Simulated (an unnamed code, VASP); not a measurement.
**Cross-check of Si (amorphous Si) between VASP and the unnamed code**

Wanted: the spread between two codes on one cell, functional and k mesh. Of the first pair: The structure shown is the start of the unnamed-code relaxation below; VASP solves that cell, so the two are compared at the walk's first step.

Main program and level: unnamed code; plane waves, with VASP 6.6.1 beside it; PBE.

## Step 1: The starting structure

The cell holds 169 atoms: 169 Si. Cell: a = 14.706 Å, b = 14.710 Å, c = 14.554 Å, α = 89.8°, β = 89.6°, γ = 88.1°. As first built, before any earlier steps moved the atoms or strained the cell (in the runner's words): 169 atoms (169 Si) placed at random at 2.26 g/cm^3, melted at 2500 K for 20 ps at fixed volume with the modified Tersoff potential (Kumagai, Izumi, Hara and Sakai, Comput. Mater. Sci. 39, 457 (2007)). Quenched from 2500 K to 300 K at 20 K/ps and fixed volume, held 5 ps. The density is a measured one.

## Step 2: unnamed code: relaxation, PBE

The unnamed code runs on its default PAW (the set named soft_2) files.

The two programs are compared at the cell with which this relaxation starts, whose forces are those of its first step.

The input, input.yaml:

```yaml
crystal:
  lattice:
    - [14.70362, 0.2383, 0.04615]
    - [0.2383, 14.70757, 0.02632]
    - [0.04615, 0.02632, 14.55402]
  atoms:
    - { symbol: Si, position: [0.94771, 0.86615, 0.33504] }
    - { symbol: Si, position: [0.31643, 0.97114, 0.30202] }
    - { symbol: Si, position: [0.15111, 0.48438, 0.68563] }
    - { symbol: Si, position: [0.72117, 0.79639, 0.49016] }
    - { symbol: Si, position: [0.43808, 0.63262, 0.84988] }
    - { symbol: Si, position: [0.49003, 0.39027, 0.92356] }
    - { symbol: Si, position: [0.60767, 0.01579, 0.47445] }
    - { symbol: Si, position: [0.52756, 0.45487, 0.37925] }
    - { symbol: Si, position: [0.25187, 0.8703, 0.64524] }
    - { symbol: Si, position: [0.19732, 0.264, 0.0388] }
    - { symbol: Si, position: [0.90762, 0.50795, 0.04856] }
    - { symbol: Si, position: [0.61834, 0.68692, 0.68893] }
    - { symbol: Si, position: [0.73747, 0.31241, 0.44951] }
    - { symbol: Si, position: [0.12876, 0.12572, 0.33281] }
    - { symbol: Si, position: [0.9422, 0.64988, 0.10112] }
    - { symbol: Si, position: [0.87412, 0.52744, 0.71106] }
    - { symbol: Si, position: [0.33362, 0.18486, 0.41697] }
    - { symbol: Si, position: [0.34658, 0.02941, 0.44259] }
    - { symbol: Si, position: [0.99164, 0.35355, 0.528] }
    - { symbol: Si, position: [0.47262, 0.74132, 0.95593] }
    - { symbol: Si, position: [0.90159, 0.47211, 0.30464] }
    - { symbol: Si, position: [0.56488, 0.99112, 0.87015] }
    - { symbol: Si, position: [0.77584, 0.43164, 0.88009] }
    - { symbol: Si, position: [0.64567, 0.58042, 0.00015] }
    - { symbol: Si, position: [0.75937, 0.51638, 0.33849] }
    - { symbol: Si, position: [0.93075, 0.49378, 0.56893] }
    - { symbol: Si, position: [0.37847, 0.24791, 0.71658] }
    - { symbol: Si, position: [0.84837, 0.68932, 0.88324] }
    - { symbol: Si, position: [0.13788, 0.88174, 0.45155] }
    - { symbol: Si, position: [0.18261, 0.17165, 0.84243] }
[... 133 atom lines left out ...]
    - { symbol: Si, position: [0.32146, 0.07314, 0.18516] }
    - { symbol: Si, position: [0.72336, 0.94395, 0.26075] }
    - { symbol: Si, position: [0.80086, 0.1669, 0.79398] }
    - { symbol: Si, position: [0.20749, 0.94517, 0.77807] }
    - { symbol: Si, position: [0.59335, 0.12385, 0.35961] }
    - { symbol: Si, position: [0.35893, 0.28201, 0.56343] }
kpoints:
  mp_grid: { grid: [1, 1, 1] }
hamiltonian:
  xc: pbe
scf:
  occupations: { method: gaussian, width: 0.025 }
output:
  forces: true
  eigenvalues: true
  stress: true
relax:
  f_tol: 0.05
  max_steps: 70
```

Run with:

```bash
> dft run input.yaml --threads 4 --pin off --max-ram 15872MiB --backend cpu --events-out ev --progress --plain --runs-dir out
```

Numbers of over 12 decimals in the logs are rounded to 6 here.

Output:

```text
Warning: output.stress: scf.convergence.dr2_threshold = 1e-7 eV (the SCF's general default) is looser than the 1.08e-8 eV advised for a printed stress (1e-10 eV for each atom of the cell: 169, of which 108 are counted). What an SCF threshold leaves in a stress goes as its square root, and in the free energy as the threshold itself, and one threshold admits the most on a small cell: [figures from the program's tests c [...]
Engine: dft, aarch64-unknown-linux-gnu
Pseudopotentials: kind: paw
Pseudopotential: Si, paw, valence charge 4, recommended cutoff 420 eV (normal), Si.paw
Functional definition: PBE
  parameter kappa = 0.804
  parameter beta = 0.066725
  exchange = pbe_x(kappa = kappa, mu = beta*pi^2/3)
  correlation = pbe_c(beta = beta)
Crystal: 169 atoms, lattice volume = 3146.505 Å³
Basis set: ecut = 420 eV, 61553 PW (Γ), exchange–correlation on 200×200×200 points (8 copies of the dense FFT grid, shifted against one another)
Bands: 507, of which v1, the nominal top of the filled ones, is band 338 counted from 1 (337 counted from 0)
Symmetry: 1 space group operations
Space group: P1 (ITA 1), of the structure as read, at distance tolerance 1.5e-4 Å
k-points: 1
Non-local potential: Si, projectors of the file, l = 0: 2, l = 1: 2, l = 2: 2
PAW form: soft (Blöchl's): semilocal exchange-correlation on the pseudo side does not see the compensation charge
PAW one-centre angular grid: Si, 110 points (default); XC on 64 Gauss nodes
Initial density: superposition of atomic densities (neutral atoms: chi_scale 0, normalization atom), corrected by the library's trained network
Initial wavefunctions: pseudopotential atomic-orbital guess
Functional: x = pbe(κ = 0.804, μ = 0.219515), c = pbe(β = 0.066725)
SCF iter   1: F=—  HF=-107400.466261 eV  |F-HF|=—  |Δ(HF+E_count)|=         —  Δρ=3.87e-3  dr2=1.94e0  ethr=1.77e-3  ⟨swp⟩=6.0  Hψ=2352  notcnv=0  defer=87
preconditioner: auto → Resta (q_TF=auto, 2.111 Å⁻¹)  ε∞=5.7  [insulator: Δε(μ)=0.172 eV  Ē_g=7.948 eV  σ=0.025 eV  W_gap=1.00  n_scr=476 (ndim 8)  ℏωp=17.2 eV  f_vac=0.004  D(μ)=0.00/eV (n_scr^D=0)  ε∞_Penn≈5.7]
SCF iter   2: F=—  HF=-107400.268111 eV  |F-HF|=—  |Δ(HF+E_count)|=   1.98e-1  Δρ=2.03e-3  dr2=3.22e-1  ethr=2.87e-4  ⟨swp⟩=1.0  Hψ=584  notcnv=0  defer=135
SCF iter   3: F=—  HF=-107400.230849 eV  |F-HF|=—  |Δ(HF+E_count)|=   3.73e-2  Δρ=4.91e-4  dr2=1.28e-2  ethr=4.76e-5  ⟨swp⟩=3.0  Hψ=671  notcnv=0  defer=161
SCF iter   4: F=—  HF=-107400.232789 eV  |F-HF|=—  |Δ(HF+E_count)|=   1.94e-3  Δρ=1.51e-4  dr2=2.36e-3  ethr=1.89e-6  ⟨swp⟩=3.0  Hψ=845  notcnv=0  defer=161
SCF iter   5: F=—  HF=-107400.234109 eV  |F-HF|=—  |Δ(HF+E_count)|=   1.32e-3  Δρ=5.61e-5  dr2=3.99e-4  ethr=3.49e-7  ⟨swp⟩=2.0  Hψ=527  notcnv=0  defer=161
SCF iter   6: F=—  HF=-107400.234420 eV  |F-HF|=—  |Δ(HF+E_count)|=   3.11e-4  Δρ=1.97e-5  dr2=5.19e-5  ethr=5.91e-8  ⟨swp⟩=2.0  Hψ=527  notcnv=0  defer=161
SCF iter   7: F=-107400.234470 eV  HF=-107400.234467 eV  |F-HF|=3.58e-6  |Δ(HF+E_count)|=   4.63e-5  Δρ=6.71e-6  dr2=5.26e-6  ethr=7.68e-9  ⟨swp⟩=16.0  Hψ=3121  notcnv=0
SCF 1 converged in 7 iterations: F = -107400.234470 eV  dr2 = 5.26e-6
  greatest PAW one-centre occupation: 0.690 electrons in one spin orbital (limit 2), on the Si atom at site 159 (counted from 0), in its partial waves of l = 0
relax step   1: F+E_penalty+E_count = -107400.23447022 eV  Δ(F+E_penalty+E_count) = +0.000e0 eV  max|allowed force component| = 8.344e-1 eV/Å  Δτ_max = 0.0000 Å  (7 SCF iters, dr2 threshold 6.25e-5 eV, accepted)
Initial density: handed on by an earlier stage of this run
Initial wavefunctions: those handed on with the density
iter 1 solved again at ethr=9.55e-5 eV; its pass at ethr=3.10e-3 eV (dr2=6.45e-1 eV) is discarded
SCF iter   1: F=—  HF=-107401.714212 eV  |F-HF|=—  |Δ(HF+E_count)|=         —  Δρ=4.09e-3  dr2=6.42e-1  ethr=9.55e-5  ⟨swp⟩=2.0  Hψ=1647  notcnv=0  defer=161
[...]
- { symbol: Si, position: [0.794529, 0.839333, 0.622151] }
    - { symbol: Si, position: [0.673990, 0.049643, 0.614365] }
    - { symbol: Si, position: [0.702225, 0.190372, 0.674132] }
    - { symbol: Si, position: [0.656278, 0.969839, 0.998610] }
    - { symbol: Si, position: [0.024688, 0.087399, 0.628586] }
    - { symbol: Si, position: [0.236835, 0.117939, 0.995119] }
    - { symbol: Si, position: [0.288163, 0.629692, 0.902786] }
    - { symbol: Si, position: [0.622559, 0.369349, 0.176966] }
    - { symbol: Si, position: [0.577735, 0.032811, 0.230427] }
    - { symbol: Si, position: [0.943292, 0.225942, 0.613838] }
    - { symbol: Si, position: [0.771185, 0.318615, 0.138996] }
    - { symbol: Si, position: [0.993105, 0.032119, 0.774602] }
    - { symbol: Si, position: [0.470785, 0.972124, 0.515631] }
    - { symbol: Si, position: [0.465157, 0.814451, 0.510355] }
    - { symbol: Si, position: [0.356986, 0.466172, 0.523065] }
    - { symbol: Si, position: [0.927740, 0.672329, 0.742486] }
    - { symbol: Si, position: [0.400639, 0.840570, 0.268741] }
    - { symbol: Si, position: [0.457117, 0.965317, 0.672676] }
    - { symbol: Si, position: [0.792110, 0.936385, 0.921028] }
    - { symbol: Si, position: [0.071163, 0.567658, 0.578202] }
    - { symbol: Si, position: [0.130487, 0.486214, 0.946179] }
    - { symbol: Si, position: [0.615585, 0.364687, 0.557928] }
    - { symbol: Si, position: [0.301569, 0.780345, 0.164935] }
    - { symbol: Si, position: [0.623219, 0.731285, 0.980860] }
[...]
- { symbol: Si, position: [0.769454, 0.846102, 0.144344] }
    - { symbol: Si, position: [0.801293, 0.538794, 0.484210] }
    - { symbol: Si, position: [0.331682, 0.081059, 0.180714] }
    - { symbol: Si, position: [0.723682, 0.953352, 0.250622] }
    - { symbol: Si, position: [0.795722, 0.166868, 0.797368] }
    - { symbol: Si, position: [0.198553, 0.938049, 0.771272] }
    - { symbol: Si, position: [0.591953, 0.130296, 0.360869] }
    - { symbol: Si, position: [0.356000, 0.273985, 0.562765] }
```

It took 10 min on 4 threads of Arm Neoverse V1, shared host; peak memory 4.1 GiB.

Reading the cycles: dr2 is the Hartree energy of the density residual (eV), the measure of convergence; HF is the Harris–Foulkes estimate of the energy, which meets the free energy F at convergence.

## Step 3: VASP: single point, PBE, start cell, pair 1

The same cell, functional, mesh and smearing now go to VASP, with its own data sets.

Lines of VASP's logs that name or quote its potential files are left out.

The input, INCAR:

```
SYSTEM = Si
PREC = Accurate
ENCUT = 400
EDIFF = 1E-06
NELM = 120
ISMEAR = 0
SIGMA = 0.025
LREAL = Auto
ALGO = Normal
GGA = PE
NBANDS = 456
LORBIT = 11
LWAVE = .FALSE.
LCHARG = .FALSE.
ISIF = 2
LASPH = .TRUE.
GGA_COMPAT = .FALSE.
EFERMI = MIDGAP
```

The input, POSCAR:

```
Si
1.0
   14.7036200000      0.2383000000      0.0461500000
    0.2383000000     14.7075700000      0.0263200000
    0.0461500000      0.0263200000     14.5540200000
Si
169
Direct
    0.9477077551      0.8661487256      0.3350391337
    0.3164280922      0.9711424772      0.3020221474
    0.1511077223      0.4843794889      0.6856303283
    0.7211693304      0.7963888264      0.4901571581
    0.4380774432      0.6326223416      0.8498773608
    0.4900273835      0.3902696619      0.9235601805
    0.6076695310      0.0157881181      0.4744490188
    0.5275573426      0.4548678865      0.3792478714
    0.2518719614      0.8702998615      0.6452423328
    0.1973186661      0.2639972243      0.0388033915
    0.9076209840      0.5079517431      0.0485600543
    0.6183384096      0.6869195489      0.6889288293
    0.7374719500      0.3124125463      0.4495076255
    0.1287629394      0.1257213929      0.3328117320
    0.9422011438      0.6498770341      0.1011206975
    0.8741177538      0.5274414909      0.7110597076
    0.3336188522      0.1848588101      0.4169733178
    0.3465790045      0.0294107941      0.4425877721
    0.9916388792      0.3535523190      0.5280005365
    0.4726201740      0.7413199203      0.9559267500
    0.9015899675      0.4721128598      0.3046419898
    0.5648784765      0.9911213869      0.8701475292
    0.7758378159      0.4316385306      0.8800890997
    0.6456695304      0.5804176302      0.0001529309
    0.7593725088      0.5163825514      0.3384881820
    0.9307487281      0.4937816570      0.5689321310
    0.3784682251      0.2479097945      0.7165792479
    0.8483675480      0.6893176177      0.8832408502
    0.1378804918      0.8817403794      0.4515473669
    0.1826093383      0.1716470781      0.8424308080
[... 133 atom lines left out ...]
    0.3214599787      0.0731407462      0.1851611828
    0.7233609060      0.9439465619      0.2607507905
    0.8008630528      0.1668975022      0.7939832038
    0.2074902434      0.9451715185      0.7780700735
    0.5933498329      0.1238504950      0.3596090400
    0.3589316996      0.2820069545      0.5634328439
```

The input, KPOINTS:

```
Automatic mesh
0
Gamma
1 1 1
0 0 0
```

The projector-augmented-wave data sets are Si (PBE family, release 64).

Run with:

```bash
> export OMP_NUM_THREADS=3
> mpirun -np 1 vasp_gam
```

Output:

```text
[banner, memory and clock lines left out]
running    1 mpi-ranks, on    1 nodes
[...]
Offloading initialized ...    1 GPUs detected
[...]
LDA part: xc-table for (Slater+PW92), standard interpolation
 POSCAR, INCAR and KPOINTS ok, starting setup
[...]
entering main loop
       N       E                     dE             d eps       ncg     rms          rms(c)
DAV:   1     0.301566831366E+04    0.30157E+04   -0.25583E+05   912   0.107E+03
DAV:   2    -0.509054600102E+03   -0.35247E+04   -0.33004E+04  1152   0.204E+02
DAV:   3    -0.876329094991E+03   -0.36727E+03   -0.35735E+03  1136   0.590E+01
DAV:   4    -0.888020951108E+03   -0.11692E+02   -0.11557E+02  1128   0.125E+01
[...]
DAV:  17    -0.865210828748E+03   -0.83978E-05   -0.77334E-06  1088   0.326E-03    0.353E-03
DAV:  18    -0.865210830698E+03   -0.19502E-05   -0.16012E-06   720   0.158E-03    0.155E-03
DAV:  19    -0.865210831406E+03   -0.70800E-06   -0.69593E-07   688   0.109E-03
   1 F= -.86521083E+03 E0= -.86521076E+03  d E =-.137740E-03
```

From OUTCAR (step 3):

```text
  FREE ENERGIE OF THE ION-ELECTRON SYSTEM (eV)
  ---------------------------------------------------
  free  energy   TOTEN  =      -865.2108314060 eV

  energy  without entropy=     -865.2106936662  energy(sigma->0) =     -865.21076254
```

The run ends at a pressure of 10.74 GPa, with forces up to 1.1 eV/Å.

## Step 4: Differences

Known differences besides the potentials themselves: the cutoff is 420 eV in the unnamed code and 400 eV in VASP (PREC = Accurate, projectors in real space). Total energies have different zeros and are not compared.

Forces on 8 of the 169 atoms, those with the largest forces and the largest differences (eV/Å; atoms numbered as in POSCAR):

| atom | unnamed code x, y, z | VASP x, y, z |
| --- | --- | --- |
| Si21 | 0.654, 0.075, 0.134 | 0.650, 0.076, 0.133 |
| Si77 | -0.406, 0.178, 0.570 | -0.401, 0.177, 0.567 |
| Si97 | 0.575, 0.109, -0.327 | 0.571, 0.107, -0.324 |
| Si100 | 0.531, 0.089, -0.834 | 0.526, 0.087, -0.824 |
| Si123 | 0.511, 0.428, 0.200 | 0.503, 0.427, 0.200 |
| Si142 | -0.550, -0.113, -0.231 | -0.539, -0.110, -0.226 |
| Si160 | -0.810, -0.793, -0.050 | -0.800, -0.785, -0.046 |
| Si161 | 0.488, -0.503, -0.281 | 0.485, -0.499, -0.280 |

The forces differ by 2.7 meV/Å r.m.s., which is 1.2 % of the r.m.s. force of 0.236 eV/Å (both taken over all components).

## Step 5: unnamed code: relaxation, PBE

This run makes the geometry at which the two programs are then compared.

The structure compared here is the end of the unnamed-code relaxation.

This is the run of step 2 again, met here at its other cell.

## Step 6: VASP: single point, PBE, relaxed atoms in a fixed cell, pair 2

The same cell, functional, mesh and smearing now go to VASP, with its own data sets.

INCAR, as its differences from that of step 3:

```diff
@@ -2,3 +2,3 @@
 PREC = Accurate
-ENCUT = 400
+ENCUT = 500
 EDIFF = 1E-06
```

The input, POSCAR:

```
Si
1.0
   14.7036200000      0.2383000000      0.0461500000
    0.2383000000     14.7075700000      0.0263200000
    0.0461500000      0.0263200000     14.5540200000
Si
169
Direct
    0.9440200000      0.8641800000      0.3309200000
    0.3203100000      0.9736500000      0.2972200000
    0.1486100000      0.4746400000      0.6893800000
    0.7241400000      0.7988800000      0.4867600000
    0.4360400000      0.6323100000      0.8480300000
    0.4875900000      0.3920300000      0.9194600000
    0.6127700000      0.0185000000      0.4711400000
    0.5281300000      0.4529700000      0.3782800000
    0.2571600000      0.8691500000      0.6392000000
    0.1903100000      0.2606000000      0.0411100000
    0.9058300000      0.5078500000      0.0484500000
    0.6211900000      0.6854000000      0.6915500000
    0.7378500000      0.3168600000      0.4584900000
    0.1229200000      0.1217500000      0.3352700000
    0.9445800000      0.6487400000      0.1017800000
    0.8789000000      0.5316600000      0.7068800000
    0.3348100000      0.1897900000      0.4179000000
    0.3485600000      0.0336500000      0.4397300000
    0.9971600000      0.3498500000      0.5366200000
    0.4725900000      0.7472500000      0.9490400000
    0.9126400000      0.4743500000      0.3129800000
    0.5694200000      0.9979700000      0.8680900000
    0.7830100000      0.4283300000      0.8749500000
    0.6438100000      0.5756900000      0.9977000000
    0.7613100000      0.5161000000      0.3324500000
    0.9346900000      0.4940300000      0.5640100000
    0.3735500000      0.2450800000      0.7164100000
    0.8507400000      0.6905100000      0.8805600000
    0.1447800000      0.8842300000      0.4486300000
    0.1773100000      0.1703800000      0.8547900000
[... 133 atom lines left out ...]
    0.3316800000      0.0810600000      0.1807100000
    0.7236800000      0.9533500000      0.2506200000
    0.7957200000      0.1668700000      0.7973700000
    0.1985500000      0.9380500000      0.7712700000
    0.5919500000      0.1303000000      0.3608700000
    0.3560000000      0.2739800000      0.5627700000
```

KPOINTS is that of step 3.

Output:

```text
[... set-up lines as in an earlier step ...]
 entering main loop
       N       E                     dE             d eps       ncg     rms          rms(c)
DAV:   1     0.333802337972E+04    0.33380E+04   -0.29255E+05   912   0.128E+03
DAV:   2    -0.452875950699E+03   -0.37909E+04   -0.35571E+04  1136   0.219E+02
DAV:   3    -0.872200130146E+03   -0.41932E+03   -0.40460E+03  1144   0.631E+01
DAV:   4    -0.887123243592E+03   -0.14923E+02   -0.14719E+02  1128   0.136E+01
[...]
DAV:  17    -0.867252328066E+03   -0.63843E-05   -0.65038E-06  1088   0.303E-03    0.484E-03
DAV:  18    -0.867252329641E+03   -0.15755E-05   -0.18606E-06   728   0.171E-03    0.198E-03
DAV:  19    -0.867252330448E+03   -0.80718E-06   -0.49748E-07   664   0.100E-03
   1 F= -.86725233E+03 E0= -.86725227E+03  d E =-.116454E-03
```

From OUTCAR (step 6):

```text
  FREE ENERGIE OF THE ION-ELECTRON SYSTEM (eV)
  ---------------------------------------------------
  free  energy   TOTEN  =      -867.2523304482 eV

  energy  without entropy=     -867.2522139945  energy(sigma->0) =     -867.25227222
```

The run ends at a pressure of 8.21 GPa, with forces up to 0.048 eV/Å.

## Step 7: Differences

What differs besides the data sets and the points named for the pairs above, as far as they apply: the cutoff is 420 eV in the unnamed code and 500 eV in VASP (PREC = Accurate, projectors in real space). Total energies have different zeros and are not compared.

Compared:

| quantity | unnamed code | VASP | difference |
| --- | --- | --- | --- |
| pressure (GPa) | 8.30 | 8.21 | +0.10 |
| gap on the k mesh (eV) | 0.117 | 0.117 | 0.000 |

The largest component of a force difference here is 13 meV/Å. A gap on the mesh is an upper bound, since the band edges may lie between its points.

## Step 8: What came out

| Property | Result |
| --- | --- |
| r.m.s. force difference (single point, PBE, start cell, pair 1) | 1.2 % of the r.m.s. force |
| difference in gap on the k mesh (single point, PBE, relaxed atoms in a fixed cell, pair 2) | 5.0e-5 eV |

In words: The r.m.s. force difference is 1.2 % of the r.m.s. force (single point, PBE, start cell, pair 1), within the 3 % picked in this series as the mark of a large difference. Such differences can come from data sets, numerical settings and the points named under the comparisons, not from the functional's error against experiment.

[Lines on the potential files, build, host, timing and source positions are cut from VASP's logs without a mark.]

[Logs are printed without paths, hosts, clocks, repeated set-up lines and the standing remarks that a program may print on its own settings, such as how far it seeks lower states.]

[Hosts, paths, dates, database ids (printed as entryN), source tags and the programs' standing remarks are cut or masked in the printed files.]

[VASP runs that did not converge can be left out without a line of their own.]
